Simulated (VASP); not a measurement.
# Gap, carriers and strain in CSO, part 4 of 11

Wanted: where the band edges of CSO lie, how heavy the carriers are and how strain moves the gap. The start is a computed cell from the Materials Project.

VASP 6.6.1, plane waves and PAW; the level of theory is named at each step.

So far, least gap on mesh and path (eV): step 3 (bands on a dense mesh, PBEsol) 4.90; step 5 (bands with spin-orbit coupling, PBEsol, spin-orbit coupling) 4.91.

## 7. Dielectric tensor, Born charges and zone-centre modes

This step: PBEsol; plane waves and PAW (C, S, O) (VASP 6.6.1).

Perturbation theory gives the screening, the Born charges and the zone-centre modes; it wants a tight threshold.

INCAR reads:

```
SYSTEM = CSO
PREC = Accurate
ENCUT = 520
EDIFF = 1E-08
NELM = 100
ISMEAR = 0
SIGMA = 0.02
LREAL = .FALSE.
ALGO = Normal
GGA = PS
NBANDS = 14
LORBIT = 11
LWAVE = .FALSE.
LCHARG = .FALSE.
KPAR = 4
IBRION = 8
LEPSILON = .TRUE.
```

POSCAR reads:

```
CSO
1.0
    2.6007160000     -3.6278610000      0.0000000000
    2.6007160000      3.6278610000      0.0000000000
   -0.9309900000      0.0000000000      4.1416230000
C S O
1 1 1
Direct
    0.5803402995      0.5803402995      0.2484106748
    0.3135718326      0.3135718326      0.9962053842
    0.7818988679      0.7818988679      0.4386629410
```

KPOINTS reads:

```
Automatic mesh
0
Gamma
10 10 10
0 0 0
```

The projector-augmented-wave data sets are C, S and O (PBE family, release 64).

Started as:

```console
$ mpirun -np 4 vasp_std
```

The log of the run:

```text
[... set-up lines as in an earlier step ...]
 entering main loop
       N       E                     dE             d eps       ncg     rms          rms(c)
DAV:   1     0.861661348233E+02    0.86166E+02   -0.70136E+03  7896   0.946E+02
DAV:   2    -0.142801264837E+02   -0.10045E+03   -0.94654E+02 11236   0.204E+02
DAV:   3    -0.216982135414E+02   -0.74181E+01   -0.73716E+01  9486   0.615E+01
DAV:   4    -0.217816378183E+02   -0.83424E-01   -0.83395E-01  9684   0.781E+00
DAV:   5    -0.217831486638E+02   -0.15108E-02   -0.15108E-02  9738   0.995E-01    0.162E+01
DAV:   6    -0.207471061278E+02    0.10360E+01   -0.24553E+00  8364   0.167E+01    0.812E+00
DAV:   7    -0.205967237133E+02    0.15038E+00   -0.33389E-01  9552   0.701E+00    0.526E+00
DAV:   8    -0.205758618933E+02    0.20862E-01   -0.20301E-01  9216   0.294E+00    0.833E-01
DAV:   9    -0.205710119331E+02    0.48500E-02   -0.11516E-02  9954   0.111E+00    0.449E-01
DAV:  10    -0.205711694830E+02   -0.15755E-03   -0.50448E-03  9300   0.472E-01    0.154E-01
DAV:  11    -0.205711336852E+02    0.35798E-04   -0.19906E-04  9528   0.128E-01    0.322E-02
DAV:  12    -0.205711942921E+02   -0.60607E-04   -0.40496E-05  9060   0.524E-02    0.102E-02
DAV:  13    -0.205712052362E+02   -0.10944E-04   -0.96718E-06  9702   0.219E-02    0.406E-03
DAV:  14    -0.205712055585E+02   -0.32236E-06   -0.25190E-07  9672   0.497E-03    0.208E-03
DAV:  15    -0.205712056755E+02   -0.11702E-06   -0.21303E-07  9456   0.393E-03    0.118E-03
DAV:  16    -0.205712056843E+02   -0.87250E-08   -0.11771E-08  7660   0.984E-04
   1 F= -.20571206E+02 E0= -.20571206E+02  d E =-.426608E-21
 Linear response reoptimize wavefunctions to high precision
DAV:   1    -0.205712056757E+02    0.85696E-08   -0.82052E-09  8940   0.744E-04
DAV:   2    -0.205712056757E+02   -0.28876E-10   -0.25719E-10  8118   0.132E-04
 Linear response G [H, r] |phi>, progress :
  Direction:   1
       N       E                     dE             d eps       ncg     rms
RMM:   1    -0.615333107470E+02   -0.61533E+02    0.15284E+01 20895   0.747E+01
RMM:   2    -0.573774831018E+02    0.41558E+01   -0.68127E+00 14071   0.184E+01
RMM:   3    -0.574402470054E+02   -0.62764E-01   -0.10853E-01 13982   0.245E+00
RMM:   4    -0.574416459437E+02   -0.13989E-02   -0.31152E-03 14686   0.394E-01
RMM:   5    -0.574416859112E+02   -0.39967E-04   -0.11134E-04 14925   0.690E-02
RMM:   6    -0.574416869263E+02   -0.10152E-05   -0.33704E-06 15137   0.131E-02
RMM:   7    -0.574416870546E+02   -0.12821E-06   -0.67148E-08 15281   0.255E-03
RMM:   8    -0.574416870556E+02   -0.99782E-09   -0.14492E-06 14647   0.537E-04
RMM:   9    -0.574416870531E+02    0.24919E-08   -0.12895E-06 11874   0.144E-04
RMM:  10    -0.574416870429E+02    0.10155E-07   -0.18490E-07  9491   0.815E-05
RMM:  11    -0.574416870383E+02    0.46382E-08   -0.11251E-06  9043   0.762E-05
RMM:  12    -0.574416870333E+02    0.49652E-08   -0.15096E-06  8441   0.763E-05
RMM:  13    -0.574416870392E+02   -0.59200E-08   -0.17798E-06  7567   0.764E-05
 Linear response G [H, r] |phi>, progress :
  Direction:   2
       N       E                     dE             d eps       ncg     rms
RMM:   1    -0.549903946030E+02   -0.54990E+02    0.98916E+01 16475   0.722E+01
RMM:   2    -0.574638977775E+02   -0.24735E+01   -0.47830E+00 13556   0.156E+01
RMM:   3    -0.575431599583E+02   -0.79262E-01   -0.14875E-01 13923   0.274E+00
RMM:   4    -0.575446962549E+02   -0.15363E-02   -0.26348E-03 14206   0.376E-01
RMM:   5    -0.575447447910E+02   -0.48536E-04   -0.38704E-05 14188   0.660E-02
RMM:   6    -0.575447502314E+02   -0.54404E-05    0.12265E-05 14602   0.120E-02
RMM:   7    -0.575447514919E+02   -0.12605E-05    0.36080E-06 14595   0.237E-03
RMM:   8    -0.575447517766E+02   -0.28467E-06    0.10146E-06 14116   0.492E-04
RMM:   9    -0.575447518544E+02   -0.77761E-07    0.13524E-09 10974   0.141E-04
RMM:  10    -0.575447518641E+02   -0.97302E-08    0.28157E-07  8879   0.848E-05
RMM:  11    -0.575447518658E+02   -0.16789E-08   -0.35240E-07  8407   0.830E-05
RMM:  12    -0.575447518687E+02   -0.28936E-08   -0.62674E-07  7574   0.830E-05
RMM:  13    -0.575447518674E+02    0.12255E-08    0.16884E-06  6044   0.831E-05
 Linear response G [H, r] |phi>, progress :
  Direction:   3
       N       E                     dE             d eps       ncg     rms
RMM:   1    -0.605986742293E+02   -0.60599E+02    0.27665E+01 20629   0.746E+01
RMM:   2    -0.573974126743E+02    0.32013E+01   -0.62236E+00 14020   0.177E+01
RMM:   3    -0.574572454452E+02   -0.59833E-01   -0.10026E-01 13981   0.236E+00
RMM:   4    -0.574585780961E+02   -0.13327E-02   -0.27848E-03 14537   0.378E-01
RMM:   5    -0.574586142648E+02   -0.36169E-04   -0.99846E-05 14698   0.656E-02
RMM:   6    -0.574586152445E+02   -0.97973E-06   -0.39982E-06 14956   0.124E-02
RMM:   7    -0.574586152606E+02   -0.16112E-07   -0.29921E-07 15223   0.239E-03
RMM:   8    -0.574586152532E+02    0.74063E-08   -0.77212E-08 14464   0.498E-04
 Linear response to external field (no local field effect), progress :
  Direction:   1
       N       E                     dE             d eps       ncg     rms          rms(c)
RMM:   1    -0.536314950918E+00   -0.53631E+00   -0.25784E+00 17513   0.389E+00
RMM:   2    -0.543634509581E+00   -0.73196E-02   -0.20097E-02 13945   0.827E-01
RMM:   3    -0.543903124316E+00   -0.26861E-03   -0.67509E-04 14200   0.111E-01
RMM:   4    -0.543913604673E+00   -0.10480E-04   -0.24804E-05 14089   0.210E-02
RMM:   5    -0.543913973390E+00   -0.36872E-06   -0.93123E-07 14275   0.400E-03
RMM:   6    -0.543913993864E+00   -0.20474E-07   -0.26395E-08 13699   0.823E-04
RMM:   7    -0.543913996069E+00   -0.22056E-08    0.25120E-09 10576   0.171E-04
 change of polarisation eV/A/(eV/A) component  1 :     1.088     0.034     0.559
 dielectric tensor                  component  1 :     3.519     0.079     1.295
 Linear response to external field (no local field effect), progress :
  Direction:   2
       N       E                     dE             d eps       ncg     rms          rms(c)
RMM:   1    -0.228352257238E+00   -0.22835E+00   -0.53062E-01 16728   0.256E+00
RMM:   2    -0.234013733594E+00   -0.56615E-02   -0.65220E-03 13837   0.556E-01
RMM:   3    -0.234071400156E+00   -0.57667E-04   -0.13308E-04 13925   0.702E-02
RMM:   4    -0.234072993521E+00   -0.15934E-05   -0.37481E-06 13937   0.115E-02
RMM:   5    -0.234073046373E+00   -0.52851E-07   -0.15231E-07 14223   0.210E-03
RMM:   6    -0.234073049151E+00   -0.27780E-08   -0.19057E-09 12607   0.380E-04
 change of polarisation eV/A/(eV/A) component  2 :     0.034     0.468     0.018
 dielectric tensor                  component  2 :     0.079     2.084     0.042
[...]
RMM:   2    -0.108985550536E+00    0.32582E-02   -0.32614E-03 22398   0.334E-01    0.128E-01
RMM:   3    -0.108865767470E+00    0.11978E-03   -0.13300E-04 23711   0.718E-02    0.841E-02
RMM:   4    -0.108833829936E+00    0.31938E-04   -0.97615E-05 23898   0.582E-02    0.138E-02
RMM:   5    -0.108829069102E+00    0.47608E-05   -0.23323E-06 24804   0.107E-02    0.621E-03
RMM:   6    -0.108833409630E+00   -0.43405E-05   -0.19524E-07 24284   0.318E-03    0.865E-04
RMM:   7    -0.108835720405E+00   -0.23108E-05   -0.53753E-08 23575   0.150E-03    0.303E-04
RMM:   8    -0.108835276941E+00    0.44346E-06   -0.14247E-08 24017   0.816E-04    0.353E-04
RMM:   9    -0.108834391389E+00    0.88555E-06   -0.99747E-10 25480   0.238E-04    0.826E-05
RMM:  10    -0.108834369085E+00    0.22304E-07   -0.57393E-11 25886   0.741E-05    0.202E-05
RMM:  11    -0.108834567402E+00   -0.19832E-06   -0.58150E-11 24886   0.430E-05    0.595E-06
RMM:  12    -0.108834519331E+00    0.48070E-07   -0.20355E-11 25607   0.148E-05    0.415E-06
RMM:  13    -0.108834538098E+00   -0.18767E-07   -0.35938E-09 25033   0.594E-06    0.203E-06
RMM:  14    -0.108834543498E+00   -0.53998E-08    0.23478E-09 19488   0.227E-06    0.412E-07
 first order change of Fermi-energy   0.35341E-03
 force on displaced ion       2 direction 2 :   0.002  -1.790   0.002
 Born effective charge ion    2 direction 2 :  -0.000   0.044  -0.000
 Linear response progress:
  Degree of freedom:   6/  9
       N       E                     dE             d eps       ncg     rms          rms(c)
RMM:   1    -0.115386110444E+00   -0.11539E+00   -0.20764E-02 19516   0.194E+00
RMM:   2    -0.112206074880E+00    0.31800E-02   -0.43363E-03 12566   0.446E-01    0.479E-01
RMM:   3    -0.111414487553E+00    0.79159E-03   -0.18648E-03 13216   0.241E-01    0.189E-01
RMM:   4    -0.111399139283E+00    0.15348E-04   -0.19292E-04 13440   0.871E-02    0.122E-01
RMM:   5    -0.111447029804E+00   -0.47891E-04   -0.72761E-05 13630   0.541E-02    0.367E-02
RMM:   6    -0.111460981304E+00   -0.13952E-04   -0.79889E-06 13807   0.205E-02    0.996E-03
RMM:   7    -0.111432640995E+00    0.28340E-04   -0.20927E-06 13396   0.813E-03    0.225E-03
RMM:   8    -0.111435313480E+00   -0.26725E-05   -0.86673E-08 13837   0.213E-03    0.717E-04
RMM:   9    -0.111437888558E+00   -0.25751E-05   -0.20477E-08 13509   0.998E-04    0.211E-04
RMM:  10    -0.111437228561E+00    0.66000E-06   -0.65451E-09 13558   0.470E-04    0.430E-05
RMM:  11    -0.111437259203E+00   -0.30642E-07   -0.84615E-10 14980   0.791E-05    0.182E-05
RMM:  12    -0.111437383935E+00   -0.12473E-06   -0.14141E-09 13934   0.409E-05    0.655E-06
RMM:  13    -0.111437346042E+00    0.37893E-07    0.37137E-09 14929   0.134E-05    0.381E-06
RMM:  14    -0.111437359309E+00   -0.13267E-07   -0.86171E-09 13601   0.672E-06    0.128E-06
RMM:  15    -0.111437358349E+00    0.95995E-09   -0.49312E-09 12541   0.253E-06    0.211E-07
 first order change of Fermi-energy   0.12960E+01
 force on displaced ion       2 direction 3 : -22.578   0.000 -22.257
 Born effective charge ion    2 direction 3 :  -0.533   0.000  -0.407
 Linear response progress:
  Degree of freedom:   7/  9
       N       E                     dE             d eps       ncg     rms          rms(c)
RMM:   1    -0.368310492484E+00   -0.36831E+00    0.50094E-01 16295   0.449E+00
RMM:   2    -0.362767860891E+00    0.55426E-02   -0.10170E-02 12940   0.741E-01    0.328E-01
RMM:   3    -0.362906616459E+00   -0.13876E-03   -0.23639E-03 12924   0.335E-01    0.172E-01
RMM:   4    -0.363992169252E+00   -0.10856E-02   -0.65765E-04 13029   0.171E-01    0.732E-02
RMM:   5    -0.364293201352E+00   -0.30103E-03   -0.95667E-05 13504   0.713E-02    0.291E-02
RMM:   6    -0.364316252258E+00   -0.23051E-04   -0.67144E-06 12781   0.167E-02    0.524E-03
RMM:   7    -0.364325549290E+00   -0.92970E-05   -0.40352E-07 13928   0.378E-03    0.283E-03
RMM:   8    -0.364323145749E+00    0.24035E-05   -0.10011E-07 13162   0.185E-03    0.509E-04
RMM:   9    -0.364324321688E+00   -0.11759E-05   -0.18369E-08 13732   0.649E-04    0.156E-04
RMM:  10    -0.364325687873E+00   -0.13662E-05   -0.30307E-09 13436   0.314E-04    0.594E-05
RMM:  11    -0.364326008053E+00   -0.32018E-06   -0.49329E-10 14398   0.105E-04    0.295E-05
RMM:  12    -0.364325956418E+00    0.51635E-07   -0.16004E-10 14535   0.364E-05    0.669E-06
RMM:  13    -0.364325974571E+00   -0.18153E-07    0.47076E-10 14615   0.967E-06    0.357E-06
RMM:  14    -0.364325961867E+00    0.12704E-07   -0.46136E-10 13551   0.502E-06    0.811E-07
RMM:  15    -0.364325960919E+00    0.94812E-09    0.22018E-09 10896   0.221E-06    0.156E-07
 first order change of Fermi-energy   0.39969E+01
 force on displaced ion       3 direction 1 : -53.200   0.000 -45.585
 Born effective charge ion    3 direction 1 :  -1.345   0.000  -1.043
 Linear response progress:
  Degree of freedom:   8/  9
       N       E                     dE             d eps       ncg     rms          rms(c)
RMM:   1    -0.368060232033E+00   -0.36806E+00    0.26278E-01 28087   0.415E+00
RMM:   2    -0.362504056809E+00    0.55562E-02   -0.43526E-03 21810   0.533E-01    0.178E-01
RMM:   3    -0.363464414785E+00   -0.96036E-03   -0.43884E-04 19897   0.141E-01    0.916E-02
RMM:   4    -0.364653211245E+00   -0.11888E-02   -0.28300E-04 20057   0.115E-01    0.163E-02
RMM:   5    -0.364617347831E+00    0.35863E-04   -0.98291E-06 22692   0.235E-02    0.243E-03
RMM:   6    -0.364615439553E+00    0.19083E-05   -0.19893E-07 25577   0.365E-03    0.119E-03
RMM:   7    -0.364611343190E+00    0.40964E-05   -0.32313E-08 23234   0.133E-03    0.193E-04
RMM:   8    -0.364615738707E+00   -0.43955E-05   -0.52676E-09 22946   0.486E-04    0.111E-04
RMM:   9    -0.364613898869E+00    0.18398E-05   -0.11772E-09 22613   0.237E-04    0.350E-05
RMM:  10    -0.364614155936E+00   -0.25707E-06   -0.37979E-10 25250   0.873E-05    0.848E-06
RMM:  11    -0.364614254415E+00   -0.98479E-07   -0.34774E-10 26306   0.181E-05    0.423E-06
RMM:  12    -0.364614218890E+00    0.35525E-07   -0.22334E-10 25767   0.826E-06    0.217E-06
RMM:  13    -0.364614184238E+00    0.34652E-07   -0.18884E-10 22068   0.691E-06    0.474E-07
RMM:  14    -0.364614186671E+00   -0.24337E-08    0.71229E-10 19068   0.338E-06    0.179E-07
 first order change of Fermi-energy  -0.81229E-04
 force on displaced ion       3 direction 2 :  -0.001  -2.791  -0.001
 Born effective charge ion    3 direction 2 :   0.000  -0.162   0.000
 Linear response progress:
  Degree of freedom:   9/  9
       N       E                     dE             d eps       ncg     rms          rms(c)
RMM:   1    -0.367671074145E+00   -0.36767E+00    0.45693E-01 16359   0.444E+00
RMM:   2    -0.362057866326E+00    0.56132E-02   -0.95993E-03 12915   0.724E-01    0.306E-01
RMM:   3    -0.362350192794E+00   -0.29233E-03   -0.20554E-03 12814   0.313E-01    0.160E-01
RMM:   4    -0.363417525575E+00   -0.10673E-02   -0.58432E-04 12940   0.162E-01    0.668E-02
RMM:   5    -0.363692382037E+00   -0.27486E-03   -0.81213E-05 13581   0.654E-02    0.268E-02
RMM:   6    -0.363703467998E+00   -0.11086E-04   -0.49248E-06 12554   0.169E-02    0.469E-03
RMM:   7    -0.363709955635E+00   -0.64876E-05   -0.78197E-08 13754   0.371E-03    0.255E-03
RMM:   8    -0.363707021588E+00    0.29340E-05    0.21472E-08 13129   0.173E-03    0.565E-04
RMM:   9    -0.363707623324E+00   -0.60174E-06    0.45234E-09 13456   0.738E-04    0.143E-04
RMM:  10    -0.363708774809E+00   -0.11515E-05   -0.51278E-09 13581   0.308E-04    0.574E-05
RMM:  11    -0.363709066143E+00   -0.29133E-06    0.72598E-11 14378   0.108E-04    0.259E-05
RMM:  12    -0.363709012829E+00    0.53313E-07    0.10300E-09 14477   0.365E-05    0.592E-06
RMM:  13    -0.363709027412E+00   -0.14582E-07    0.69659E-10 14681   0.994E-06    0.348E-06
RMM:  14    -0.363709015728E+00    0.11683E-07    0.40123E-10 13395   0.558E-06    0.689E-07
RMM:  15    -0.363709014745E+00    0.98352E-09    0.71121E-09 10534   0.268E-06    0.120E-07
 first order change of Fermi-energy   0.34854E+01
 force on displaced ion       3 direction 3 : -45.566   0.000 -44.149
 Born effective charge ion    3 direction 3 :  -1.041   0.000  -1.139
 Born effective charges drift removed
 Linear response finished
```

Run time: 13 min. Hardware: 4 MPI ranks of Intel Xeon 6975P-C (Granite Rapids), shared host; peak memory 5.5 GiB; 47 min of CPU time.

(Continued in part 5 of 11.)

[Lines on the potential files, build, host, timing and source positions are cut from VASP's logs without a mark.]

[Logs are printed without paths, hosts, clocks, repeated set-up lines and the standing remarks that a program may print on its own settings, such as how far it seeks lower states.]

[Hosts, paths, dates, database ids (printed as entryN), source tags and the programs' standing remarks are cut or masked in the printed files.]

[In band tables of VASP the shares of atoms and orbitals are scaled to a sum of 1 inside the atoms' spheres.]
